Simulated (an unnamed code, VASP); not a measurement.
This is a calculation of Mn2FeN2 for VASP 6.6.1.

INCAR

```
SYSTEM = Mn2FeN2
ALGO = Normal
EDIFF = 1E-7
ENCUT = 520
GGA = PE
ISIF = 2
ISMEAR = -1
ISPIN = 2
LASPH = .True.
LCHARG = .False.
LMAXMIX = 4
LORBIT = 11
LREAL = .False.
LWAVE = .False.
MAGMOM = 3 4 4 0 0
NBANDS = 34
NELM = 120
PREC = Accurate
SIGMA = 0.05
```

Contents of KPOINTS:

```
k-points
0
Gamma
  10 10 5
  0 0 0
```

The input POSCAR:

```
Mn2FeN2
1.0
    2.6664102215     -1.5448116398      0.0000000000
    2.6664102215      1.5448116398      0.0000000000
   -0.0150276304      0.0000000000      6.0435595425
Fe Mn N
1 2 2
Direct
    0.0000000000      0.0000000000      0.5000000000
    0.6666245000      0.6666245000      0.8330710000
    0.3333755000      0.3333755000      0.1669290000
    0.6675240000      0.6675240000      0.2624450000
    0.3324760000      0.3324760000      0.7375550000
```

Potentials or basis: VASP PAW PBE potentials, release 64 (Fe, Mn_pv, N).

Command:

```console
$ cat potpaw_PBE.64/Fe/POTCAR potpaw_PBE.64/Mn_pv/POTCAR potpaw_PBE.64/N/POTCAR > POTCAR
$ mpirun -np 1 vasp_std > vasp.out
```

Set up the same calculation for the unnamed code. Potentials there: unnamed-code PAW.

As run (the cutoff follows the program's own potentials):

File input.yaml:

```yaml
crystal:
  lattice:
    - [2.6664102215, -1.5448116398, 0.0]
    - [2.6664102215, 1.5448116398, 0.0]
    - [-0.0150276304, 0.0, 6.0435595425]
  atoms:
    - { symbol: Fe, position: [0.0, 0.0, 0.5], spin: 3.0 }
    - { symbol: Mn, position: [0.6666245, 0.6666245, 0.833071], spin: 4.0 }
    - { symbol: Mn, position: [0.3333755, 0.3333755, 0.166929], spin: 4.0 }
    - { symbol: "N", position: [0.667524, 0.667524, 0.262445] }
    - { symbol: "N", position: [0.332476, 0.332476, 0.737555] }
hamiltonian:
  xc: pbe
  pseudopotentials: { kind: paw }
magnetization:
  spin_polarized: true
kpoints:
  mp_grid: { grid: [10, 10, 5] }
scf:
  occupations: { method: fermi_dirac, width: 0.05 }
output:
  forces: true
  stress: true
  eigenvalues: true
```

Potentials or basis: unnamed-code PAW.

The run is started by

```console
$ dft run input.yaml --threads 2 --pin off --max-ram 5120MiB --backend cpu --events-out ev --progress --plain --runs-dir out
```

Both were run:

|  | VASP | unnamed code | unnamed code less VASP |
| --- | --- | --- | --- |
| gap on the k mesh at the Fermi level (eV) | none | none | - |
| pressure (GPa) | -12.3 | -12.9 | -0.52 |
| largest component of the traceless stress (GPa) | 4.12 | 4.61 | +0.493 |
| rms of the force components (eV/Å) | 0.116 | 0.132 | +0.0156 |
| net moment per atom (μB) | 0.25 | 0.27 | +0.014 |
| size of the moment on the site where the two differ most (μB) | 0.78 | 0.65 | -0.134 |

Site moments also hang on the region over which each program counts them. Atom by atom the forces differ by 0.020 eV/Å (rms over components). A gap of «none» marks a metal or a gap that the smearing closes. The functional is the same, so the differences come from potentials, cutoffs and numerics. The two sets of potentials don't hold the same shells in valence.

Caveats: only a ferromagnetic start was run, and an antiferromagnetic order may lie lower in energy; the pressure holds a Pulay correction of +0.4 GPa for the finite cutoff (unnamed code); the starting moments weren't kept (unnamed code).

How long it took:

|  | VASP | unnamed code |
| --- | --- | --- |
| wall time | not given | 35 s |
| run on | 1 core | 2 threads |
| processor | Intel Xeon Platinum 8488C (Sapphire Rapids) | Arm Neoverse V2 |
| launch command | `mpirun -np 1 vasp_std > vasp.out` | `dft run input.yaml --threads 2 --pin off --max-ram 5120MiB --backend cpu --events-out ev --progress --plain --runs-dir out` |

Each time is that of a single run on a shared host, so it is rough. A time includes anything else that the run computed. The unnamed code was a development build. These times show the scale of the cost.
